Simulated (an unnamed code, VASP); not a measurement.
**Na2Te: VASP beside the unnamed code**

Aim: how closely do two programs agree when they are given the same cell, functional and k mesh? The cell is taken from a series of runs on this material, whose earlier steps may have relaxed, scaled, displaced or heated it; both programs get it as it stands.

Calculated with the unnamed code; plane waves, with VASP 6.6.1 beside it; PBEsol.

### 1. The structure

It takes space group Fm-3m (No. 225, cubic). Conventional cell: a = 7.314 Å, b = 7.314 Å, c = 7.314 Å, α = 90.00°, β = 90.00°, γ = 90.00°. Nearest to Na lie 4 Te at 3.17 Å. Nearest to Te lie 8 Na at 3.17 Å. Farther neighbours and most contacts between anions are not listed.

Structure file:

```cif
data_structure
_symmetry_space_group_name_H-M 'Fm-3m'
_symmetry_Int_Tables_number 225
_cell_length_a 7.3140
_cell_length_b 7.3140
_cell_length_c 7.3140
_cell_angle_alpha 90.000
_cell_angle_beta 90.000
_cell_angle_gamma 90.000
_cell_volume 391.26
loop_
_atom_site_label
_atom_site_type_symbol
_atom_site_symmetry_multiplicity
_atom_site_Wyckoff_symbol
_atom_site_fract_x
_atom_site_fract_y
_atom_site_fract_z
_atom_site_occupancy
Na1 Na 8 c 0.25000 0.75000 0.75000 1
Te1 Te 4 a 0.00000 0.00000 0.00000 1
```

### 2. VASP: relaxation of cell and atoms, PBEsol

The relaxed volume is the usual yardstick between codes: in a stiff, nearly cubic crystal its relative difference is about their pressure difference at one cell divided by the bulk modulus.

Lines of VASP's logs that name or quote its potential files are left out.

INCAR

```
SYSTEM = Na2Te
ALGO = Normal ; EDIFF = 1E-6
EDIFFG = -0.005 ; ENCUT = 600
GGA = PS ; IBRION = 2
ISIF = 3 ; ISMEAR = 0
LASPH = .True. ; LCHARG = .False.
LREAL = .False. ; LWAVE = .False.
NELM = 100 ; NSW = 80
PREC = Accurate ; SIGMA = 0.02
```

POSCAR

```
Na2Te
1.0
    0.0000000000      3.6570000000      3.6570000000
    3.6570000000      0.0000000000      3.6570000000
    3.6570000000      3.6570000000      0.0000000000
Na Te
2 1
Direct
    0.2500000000      0.2500000000      0.2500000000
    0.7500000000      0.7500000000      0.7500000000
    0.0000000000      0.0000000000      0.0000000000
```

KPOINTS

```
k-points
0
Gamma
  6 6 6
  0 0 0
```

The projector-augmented-wave data sets are Na_pv and Te (PBE family, release 64).

Command:

```sh
$ mpirun -np 1 vasp_std > vasp.out
```

Numbers of over 12 decimals in the logs are rounded to 6 here.

What it wrote:

```text
[banner, memory and clock lines left out]
POSCAR found type information on POSCAR NaTe
 POSCAR found :  2 types and       3 ions
|                                                                             |
|                                                                             |
|     You enforced a specific xc type in the INCAR file but a different       |
|     [... a line on the potential file left out ...]
|     I HOPE YOU KNOW WHAT YOU ARE DOING!                                     |
|                                                                             |

 LDA part: xc-table for (Slater+PW92), standard interpolation
 POSCAR, INCAR and KPOINTS ok, starting setup
 FFT: planning ... GRIDC
 FFT: planning ... GRID_SOFT
 FFT: planning ... GRID
 WAVECAR not read
 entering main loop
N       E                     dE             d eps       ncg     rms          rms(c)
DAV:   1     0.137423904542E+03    0.13742E+03   -0.10454E+04   448   0.147E+03
DAV:   2     0.331287447385E+00   -0.13709E+03   -0.13488E+03   460   0.342E+02
DAV:   3    -0.918317579260E+01   -0.95145E+01   -0.94935E+01   574   0.976E+01
DAV:   4    -0.936932869157E+01   -0.18615E+00   -0.18605E+00   502   0.139E+01
DAV:   5    -0.937472569049E+01   -0.53970E-02   -0.53969E-02   594   0.252E+00    0.241E+00
DAV:   6    -0.906587530464E+01    0.30885E+00   -0.48766E-01   468   0.409E+00    0.146E+00
DAV:   7    -0.901526806123E+01    0.50607E-01   -0.24953E-01   514   0.244E+00    0.899E-01
DAV:   8    -0.902022171229E+01   -0.49537E-02   -0.12747E-02   454   0.112E+00    0.179E-01
DAV:   9    -0.902004675702E+01    0.17496E-03   -0.68183E-04   562   0.295E-01    0.852E-02
DAV:  10    -0.902034204278E+01   -0.29529E-03   -0.55640E-04   460   0.189E-01    0.311E-02
DAV:  11    -0.902034719414E+01   -0.51514E-05   -0.62062E-05   478   0.835E-02    0.961E-03
DAV:  12    -0.902035136195E+01   -0.41678E-05   -0.88733E-06   478   0.174E-02    0.404E-03
DAV:  13    -0.902035121261E+01    0.14934E-06   -0.58794E-07   434   0.480E-03
   1 F= -.90203512E+01 E0= -.90203512E+01  d E =-.902035E+01
       N       E                     dE             d eps       ncg     rms          rms(c)
DAV:   1    -0.904429976220E+01   -0.23948E-01   -0.56378E-01   556   0.129E+01    0.924E-01
DAV:   2    -0.902844146926E+01    0.15858E-01   -0.21019E-02   526   0.214E+00    0.465E-01
DAV:   3    -0.902368506830E+01    0.47564E-02   -0.10523E-02   520   0.135E+00    0.111E-01
DAV:   4    -0.902347572233E+01    0.20935E-03   -0.25202E-04   460   0.231E-01    0.848E-02
DAV:   5    -0.902338302404E+01    0.92698E-04   -0.39507E-05   506   0.833E-02    0.121E-02
DAV:   6    -0.902338034299E+01    0.26810E-05   -0.46571E-06   538   0.310E-02    0.381E-03
DAV:   7    -0.902338027895E+01    0.64045E-07   -0.22527E-07   320   0.721E-03
   2 F= -.90233803E+01 E0= -.90233803E+01  d E =-.302907E-02
       N       E                     dE             d eps       ncg     rms          rms(c)
DAV:   1    -0.903636226370E+01   -0.12982E-01   -0.33256E-01   550   0.994E+00    0.708E-01
DAV:   2    -0.902705796935E+01    0.93043E-02   -0.12275E-02   538   0.165E+00    0.356E-01
DAV:   3    -0.902425792050E+01    0.28000E-02   -0.61540E-03   532   0.104E+00    0.848E-02
DAV:   4    -0.902413576367E+01    0.12216E-03   -0.14645E-04   448   0.177E-01    0.642E-02
DAV:   5    -0.902408196046E+01    0.53803E-04   -0.23997E-05   518   0.651E-02    0.897E-03
DAV:   6    -0.902408051114E+01    0.14493E-05   -0.23212E-06   406   0.224E-02    0.253E-03
DAV:   7    -0.902408044933E+01    0.61810E-07   -0.19310E-07   296   0.709E-03
   3 F= -.90240804E+01 E0= -.90240804E+01  d E =-.372924E-02
[... lines that VASP prints between these steps are left out, but for these:]
 reached required accuracy - stopping structural energy minimisation
```

From OUTCAR (step 2):

```text
 ion  position               nearest neighbor table
   1  0.250  0.250  0.250-   3 3.17   3 3.17   3 3.17   3 3.17
   2  0.750  0.750  0.750-   3 3.17   3 3.17   3 3.17   3 3.17
   3  0.000  0.000  0.000-   2 3.17   2 3.17   2 3.17   1 3.17   2 3.17   1 3.17   1 3.17   1 3.17

----------------------------------------------------------------------------------------

  volume of cell :      97.8149

  direct lattice vectors                    reciprocal lattice vectors
     0.000000000  3.657000000  3.657000000    -0.136724091  0.136724091  0.136724091
     3.657000000  0.000000000  3.657000000     0.136724091 -0.136724091  0.136724091
     3.657000000  3.657000000  0.000000000     0.136724091  0.136724091 -0.136724091

 Following reciprocal coordinates:
            Coordinates               Weight
  0.000000  0.000000  0.000000      1.000000
  0.166667  0.000000  0.000000      8.000000
  0.333333  0.000000  0.000000      8.000000
  0.500000  0.000000  0.000000      4.000000
  0.166667  0.166667  0.000000      6.000000
  0.333333  0.166667  0.000000     24.000000
  0.500000  0.166667  0.000000     24.000000
 -0.333333  0.166667  0.000000     24.000000
 -0.166667  0.166667  0.000000     12.000000
  0.333333  0.333333  0.000000      6.000000
  0.500000  0.333333  0.000000     24.000000
 -0.333333  0.333333  0.000000     12.000000
  0.500000  0.500000  0.000000      3.000000
  0.500000  0.333333  0.166667     24.000000
 -0.333333  0.333333  0.166667     24.000000
 -0.333333  0.500000  0.166667     12.000000
   k-points           NKPTS =     16   k-points in BZ     NKDIM =     16   number of bands    NBANDS=     14
   number of dos      NEDOS =    301   number of ions     NIONS =      3
   total plane-waves  NPLWV =  74088
   dimension x,y,z NGX =    42 NGY =   42 NGZ =   42
   dimension x,y,z NGXF=    84 NGYF=   84 NGZF=   84
   ions per type =               2   1
[...]
2     -22.0469      2.00000
      3     -22.0469      2.00000
      4     -22.0377      2.00000
      5     -22.0365      2.00000
      6     -22.0365      2.00000
      7      -8.3097      2.00000
      8      -0.7996      2.00000
      9       0.5828      2.00000
     10       0.5828      2.00000
     11       4.1423      0.00000
     12       6.3661      0.00000
     13       6.3661      0.00000
     14       6.4805      0.00000

 k-point     4 :       0.5000    0.0000    0.0000
  band No.  band energies     occupation
      1     -22.0443      2.00000
      2     -22.0424      2.00000
      3     -22.0422      2.00000
      4     -22.0422      2.00000
      5     -22.0413      2.00000
      6     -22.0413      2.00000
      7      -8.2463      2.00000
      8      -1.1279      2.00000
      9       0.5365      2.00000
     10       0.5365      2.00000
     11       4.2008      0.00000
     12       6.1673      0.00000
     13       6.1673      0.00000
     14       6.6769      0.00000

 k-point     5 :       0.1667    0.1667    0.0000
  band No.  band energies     occupation
      1     -22.0529      2.00000
      2     -22.0529      2.00000
      3     -22.0454      2.00000
      4     -22.0386      2.00000
      5     -22.0304      2.00000
      6     -22.0304      2.00000
      7      -8.4109      2.00000
      8       0.0397      2.00000
      9       0.5595      2.00000
     10       0.5595      2.00000
     11       3.7586      0.00000
     12       5.8871      0.00000
     13       6.7508      0.00000
     14       6.9196      0.00000

 k-point     6 :       0.3333    0.1667    0.0000
  band No.  band energies     occupation
      1     -22.0526      2.00000
      2     -22.0523      2.00000
      3     -22.0455      2.00000
      4     -22.0394      2.00000
      5     -22.0315      2.00000
      6     -22.0313      2.00000
      7      -8.3115      2.00000
      8      -0.5764      2.00000
      9       0.3901      2.00000
     10       0.4330      2.00000
     11       4.4179      0.00000
     12       5.7925      0.00000
     13       6.0790      0.00000
     14       7.0206      0.00000

------------------------ aborting loop because EDIFF is reached ----------------------------------------

  FORCE on cell =-STRESS in cart. coord.  units (eV):
  Direction    XX          YY          ZZ          XY          YZ          ZX
  --------------------------------------------------------------------------------------
  augment    56.19259    56.19259    56.19259     0.00003     0.00003     0.00003
  -------------------------------------------------------------------------------------
  Total        0.0008096      0.0008096      0.0008096      0.0000000     -0.0000000      0.0000000
  in kB        0.0136003      0.0136003      0.0136003      0.0000000     -0.0000000      0.0000000
  external PRESSURE =       0.0136003 kB  Pullay stress =       0.0000000 kB

 VOLUME and BASIS-vectors are now :
 -----------------------------------------------------------------------------
  energy-cutoff  :      600.00
  volume of cell :       95.37
      direct lattice vectors                 reciprocal lattice vectors
    -0.000000000  3.626260198  3.626260198    -0.137883101  0.137883101  0.137883101
     3.626260198  0.000000000  3.626260198     0.137883101 -0.137883101  0.137883101
     3.626260198  3.626260198  0.000000000     0.137883101  0.137883101 -0.137883101

 POSITION                                       TOTAL-FORCE (eV/Angst)
 -----------------------------------------------------------------------------------
      1.81313      1.81313      1.81313        -0.000000     -0.000000      0.000000
      5.43939      5.43939      5.43939         0.000000      0.000000     -0.000000
      0.00000      0.00000      0.00000        -0.000000      0.000000     -0.000000
 -----------------------------------------------------------------------------------
    total drift:                               -0.000000     -0.000000      0.000000

  FREE ENERGIE OF THE ION-ELECTRON SYSTEM (eV)
  ---------------------------------------------------
  free  energy   TOTEN  =        -9.0240804493 eV

  energy  without entropy=       -9.0240804493  energy(sigma->0) =       -9.02408045

 reached required accuracy - stopping structural energy minimisation

[... 10 further parts left out ...]
```

CONTCAR:

```
Na2Te
   1.00000000000000
    -0.0000000000000000    3.6262601981846827    3.6262601981846827
     3.6262601981846827    0.0000000000000000    3.6262601981846827
     3.6262601981846827    3.6262601981846827    0.0000000000000000
  Na              Te
     2     1
Direct
     0.2500000000000000    0.2500000000000000    0.2500000000000000
     0.7500000000000000    0.7500000000000000    0.7500000000000000
     0.0000000000000000    0.0000000000000000    0.0000000000000000
```

### 3. The unnamed code: relaxation of cell and atoms, PBEsol

The unnamed code runs on its default PAW (the set named soft_2) files.

The same cell, functional, mesh and smearing now go to the unnamed code, which takes its cutoff from its data sets.

input.yaml

```yaml
crystal:
  lattice:
    - [0.0, 3.657, 3.657]
    - [3.657, 0.0, 3.657]
    - [3.657, 3.657, 0.0]
  atoms:
    - { symbol: Na, position: [0.25, 0.25, 0.25] }
    - { symbol: Na, position: [0.75, 0.75, 0.75] }
    - { symbol: Te, position: [0.0, 0.0, 0.0] }
kpoints:
  mp_grid: { grid: [6, 6, 6] }
hamiltonian:
  xc: pbesol
scf:
  occupations: { method: gaussian, width: 0.02 }
output:
  forces: true
  stress: true
  eigenvalues: true
relax:
  adjacent_minimum: "off"
  f_tol: 0.005
  max_steps: 60
  cell: { stress_tol: 0.03 }
```

Command:

```sh
$ dft run input.yaml --threads 4 --pin off --max-ram 8192MiB --backend cpu --events-out ev --progress --plain --runs-dir out
```

What it wrote:

```text
Engine: dft, aarch64-unknown-linux-gnu
Pseudopotentials: kind: paw
Pseudopotential: Na, paw, valence charge 9, recommended cutoff 420 eV (normal), Na.paw
Pseudopotential: Te, paw, valence charge 16, recommended cutoff 420 eV (normal), Te.paw
Functional definition: PBEsol
  exchange = pbesol_x
  correlation = pbesol_c
Crystal: 3 atoms, lattice volume = 97.815 Å³
Basis set: ecut = 420 eV, 1917 PW (Γ), exchange–correlation on 72×72×72 points (8 copies of the dense FFT grid, shifted against one another)
Bands: 21, of which v1, the nominal top of the filled ones, is band 17 counted from 1 (16 counted from 0)
Symmetry: 48 space group operations
Space group: Fm-3m (ITA 225), of the structure as read, at distance tolerance 4.6e-5 Å
k-points: 16 of 216
Non-local potential: Na, projectors of the file, l = 0: 3, l = 1: 2, l = 2: 1
Non-local potential: Te, projectors of the file, l = 0: 2, l = 1: 2, l = 2: 2, l = 3: 2
PAW form: soft (Blöchl's): semilocal exchange-correlation on the pseudo side does not see the compensation charge
PAW frozen core: Na, regenerated for the run's functional, and the local potential with it (the file was generated under x = pbe(κ = 0.804, μ = 0.219515), c = pbe(β = 0.066725))
PAW frozen core: Te, regenerated for the run's functional, and the local potential with it (the file was generated under x = pbe(κ = 0.804, μ = 0.219515), c = pbe(β = 0.066725))
PAW one-centre angular grid: Na, 110 points (default); XC on 64 Gauss nodes
PAW one-centre angular grid: Te, 590 points (default); XC on 64 Gauss nodes
Initial density: superposition of atomic densities (neutral atoms: chi_scale 0, normalization atom), corrected by the library's trained network
Initial wavefunctions: pseudopotential atomic-orbital guess
Functional: x = pbesol(κ = 0.804, μ = 0.123457), c = pbesol(β = 0.046)
SCF iter   1: F=—  HF=-9855.959007 eV  |F-HF|=—  |Δ(HF+E_count)|=         —  Δρ=2.07e-3  dr2=3.90e-3  ethr=1.77e-3  ⟨swp⟩=6.2  Hψ=1591  notcnv=0
preconditioner: auto → none  [insulator: Δε(μ)=1.941 eV  Ē_g=8.020 eV  σ=0.020 eV  W_gap=1.00  n_scr=14 (ndim 8)  ℏωp=10.6 eV  f_vac=0.164  D(μ)=0.00/eV (n_scr^D=0)  ε∞_Penn≈2.8]
SCF iter   2: F=—  HF=-9855.955960 eV  |F-HF|=—  |Δ(HF+E_count)|=   3.05e-3  Δρ=7.12e-4  dr2=3.04e-4  ethr=1.15e-5  ⟨swp⟩=2.0  Hψ=800  notcnv=0
SCF iter   3: F=—  HF=-9855.956030 eV  |F-HF|=—  |Δ(HF+E_count)|=   7.01e-5  Δρ=1.96e-4  dr2=3.13e-5  ethr=8.95e-7  ⟨swp⟩=2.1  Hψ=496  notcnv=0
SCF iter   4: F=—  HF=-9855.956081 eV  |F-HF|=—  |Δ(HF+E_count)|=   5.11e-5  Δρ=4.50e-5  dr2=1.04e-6  ethr=9.21e-8  ⟨swp⟩=2.9  Hψ=505  notcnv=0
iter 5 did not close the SCF: its close was put off for the readings that it lacked (scf_convergence_deferred on its scf_iter line)
SCF iter   5: F=-9855.956081 eV  HF=-9855.956081 eV  |F-HF|=1.35e-8  |Δ(HF+E_count)|=   6.08e-8  Δρ=4.29e-6  dr2=2.15e-8  ethr=3.06e-9  ⟨swp⟩=2.0  Hψ=608  notcnv=0
SCF iter   6: F=-9855.956081 eV  HF=-9855.956081 eV  |F-HF|=1.80e-9  |Δ(HF+E_count)|=   2.30e-8  Δρ=1.72e-6  dr2=4.61e-9  ethr=6.32e-11  ⟨swp⟩=2.6  Hψ=1259  notcnv=0
SCF 1 converged in 6 iterations: F = -9855.956081 eV  dr2 = 4.61e-9
  greatest PAW one-centre occupation: 0.999 electrons in one spin orbital (limit 2), on the Na atom at site 1 (counted from 0), in its partial waves of l = 0
relax step   1: F+E_penalty+E_count = -9855.95608093 eV  Δ(F+E_penalty+E_count) = +0.000e0 eV  max|allowed force component| = 4.819e-18 eV/Å  Δτ_max = 0.0000 Å  P = -0.525 GPa  Ω = 97.815 Å³  (6 SCF iters, dr2 threshold 1.00e-7 eV, accepted)
[...]
relax step   2: F+E_penalty+E_count = -9855.95969768 eV  Δ(F+E_penalty+E_count) = -3.617e-3 eV  max|allowed force component| = 3.604e-17 eV/Å  Δτ_max = 0.0000 Å  P = -0.248 GPa  Ω = 96.358 Å³  energy of the carried Pulay correction = +8.302e-5 eV  (4 SCF iters, dr2 threshold 3.00e-7 eV, accepted)
[...]
relax step   3: F+E_penalty+E_count = -9855.96071507 eV  Δ(F+E_penalty+E_count) = -1.017e-3 eV  max|allowed force component| = 3.065e-17 eV/Å  Δτ_max = 0.0000 Å  P = +0.012 GPa  Ω = 95.093 Å³  energy of the carried Pulay correction = +1.561e-4 eV  (5 SCF iters, dr2 threshold 1.54e-7 eV, accepted)
[...]
relax step   4: F+E_penalty+E_count = -9855.96055989 eV  Δ(F+E_penalty+E_count) = +1.552e-4 eV  max|allowed force component| = 3.180e-17 eV/Å  Δτ_max = 0.0000 Å  P = +0.013 GPa  Ω = 95.093 Å³  stress off target by 1.26e-2 GPa  SCF on the basis re-selected at this cell (its energy is not comparable with the rows above)  (5 SCF iters)
basis re-selected at this cell: Δ(F+E_penalty+E_count) = +1.552e-4 eV, ΔP = +0.001 GPa vs the last step (what re-selecting the basis moved, of the pressure what is left beyond the Pulay correction that the steps carried, after the strain that the cell walked since its last selection, with what the two solves' SCF thresholds leave and, on support functions, any second-order correction that the steps lacked; it is no m [...]
SCF converged after 5 iterations
Free energy (F): -9855.960560 eV
Harris-Foulkes:  -9855.960560 eV  (|F-HF|=3.64e-12)
Internal energy: -9855.960560 eV  (E = F + TS)
E sigma→0 (E₀):  -9855.960560 eV
Fermi energy:    3.853780 eV
--- Per-component energies (eV) ---
  E_band       = -747.860952
  E_kinetic    = 423.407954
  E_local      = -4313.107353  (includes V_loc(G=0)·N_el)
  E_nonlocal   = -75.423363
  E_hartree    = 1940.486423
  E_xc         = -200.670605
  E_vxc        = -204.203488  (∫ρ·V_xc dr)
  E_paw        = -5092.323882  (= ΣΔE_a)
  E_vpaw       = -459.507198  (= ΣTr[D̂ρ^β])
  E_aug_tail   = -0.000320  (compensation charges beyond the density's cutoff)
  E_ewald      = -2538.813616
  E_core_change = 0.484203  (= ΣΔE_core)
  E_smearing   = -0.000000  (= −TS)
  E_closure    = -0.000000  (closes the sum)
  Σ components = -9855.960560   (vs F -9855.960560, Δ=0.00e0)
--- Forces (eV/Å), atoms counted from 1 ---
  atom   1  Na     0.00000000     0.00000000     0.00000000
  atom   2  Na    -0.00000000    -0.00000000    -0.00000000
  atom   3  Te     0.00000000     0.00000000     0.00000000
  max |Σ_I F_I| component: 3.47e-18 eV/Å
--- Stress (GPa, compression-positive) ---
        0.012597       0.000000      -0.000000
        0.000000       0.012597       0.000000
       -0.000000      -0.000000       0.012597
  P = ⅓ Tr σ = 0.0126 GPa (0.126 kbar)
--- Band table (eV; the first three rows and the last of 16) ---
  k-point 0: bands = [... 13 lower, -6.3925, 2.8436, 2.8436, 2.8436, 4.8637, 8.5767, 8.5767, 8.5767]
  k-point 1: bands = [... 13 lower, -6.3357, 2.1550, 2.7900, 2.7900, 5.6181, 8.3932, 8.7365, 8.7365]
  k-point 2: bands = [... 13 lower, -6.2164, 1.3091, 2.6906, 2.6906, 6.2633, 8.4907, 8.4907, 8.6022]
  k-point 15: bands = [... 13 lower, -6.0754, 1.3523, 1.8833, 2.1228, 6.4865, 7.7781, 9.1515, 9.5186]
--- Relaxed structure (3 steps of the walk, 3 accepted, 1 SCFs on fresh bases) ---
  F+E_penalty+E_count = -9855.96055989 eV   max|allowed force component| = 3.180e-17 eV/Å   (the final SCF, on the basis selected at the relaxed cell)
  cell:  # Å, volume = 95.0927 Å³
    - [0, 3.622755, 3.622755]
    - [3.622755, 0, 3.622755]
    - [3.622755, 3.622755, 0]
  atoms:
    - { symbol: Na, position: [0.250000, 0.250000, 0.250000] }
    - { symbol: Na, position: [0.750000, 0.750000, 0.750000] }
    - { symbol: Te, position: [0, 0, 0] }
```

Run time: 2.6 s. Hardware: 4 threads of Arm Neoverse V1, shared host; peak memory 0.38 GiB.

### 4. Differences

Known differences besides the potentials themselves: the data sets hold 34 valence electrons in the unnamed code (on its default PAW (the set named soft_2) files) and 20 in VASP; the cutoff is 420 eV in the unnamed code and 600 eV in VASP; the unnamed code makes its cores anew for this functional, VASP keeps those of its PBE data sets; the unnamed code adds a Pulay correction to the stress that steers its cell, VASP none. Total energies have different zeros and are not compared.

The two programs side by side:

| quantity | unnamed code | VASP | difference |
| --- | --- | --- | --- |
| volume (Å³) | 95.09 | 95.37 | -0.29 % |
| edge a after relaxation, in the typed setting (Å) | 5.123 | 5.128 | -0.10 % |

### 5. Outcome

- difference in volume (relaxation of cell and atoms, PBEsol): -0.29 %

The difference in volume is -0.29 % (relaxation of cell and atoms, PBEsol), within the 1.2 % picked in this series as the mark of a large difference, as far as the stopping tolerances let one tell. The data sets hold unlike numbers of valence electrons (34 in the unnamed code and 20 in VASP), so part of the differences may come from the potentials. Such differences can come from data sets, numerical settings and the points named under the comparisons, not from the functional's error against experiment.

[Lines on the potential files, build, host, timing and source positions are cut from VASP's logs without a mark.]

[Logs are printed without paths, hosts, clocks, repeated set-up lines and the standing remarks that a program may print on its own settings, such as how far it seeks lower states.]

[Hosts, paths, dates, database ids (printed as entryN), source tags and the programs' standing remarks are cut or masked in the printed files.]

[VASP runs that did not converge can be left out without a line of their own.]
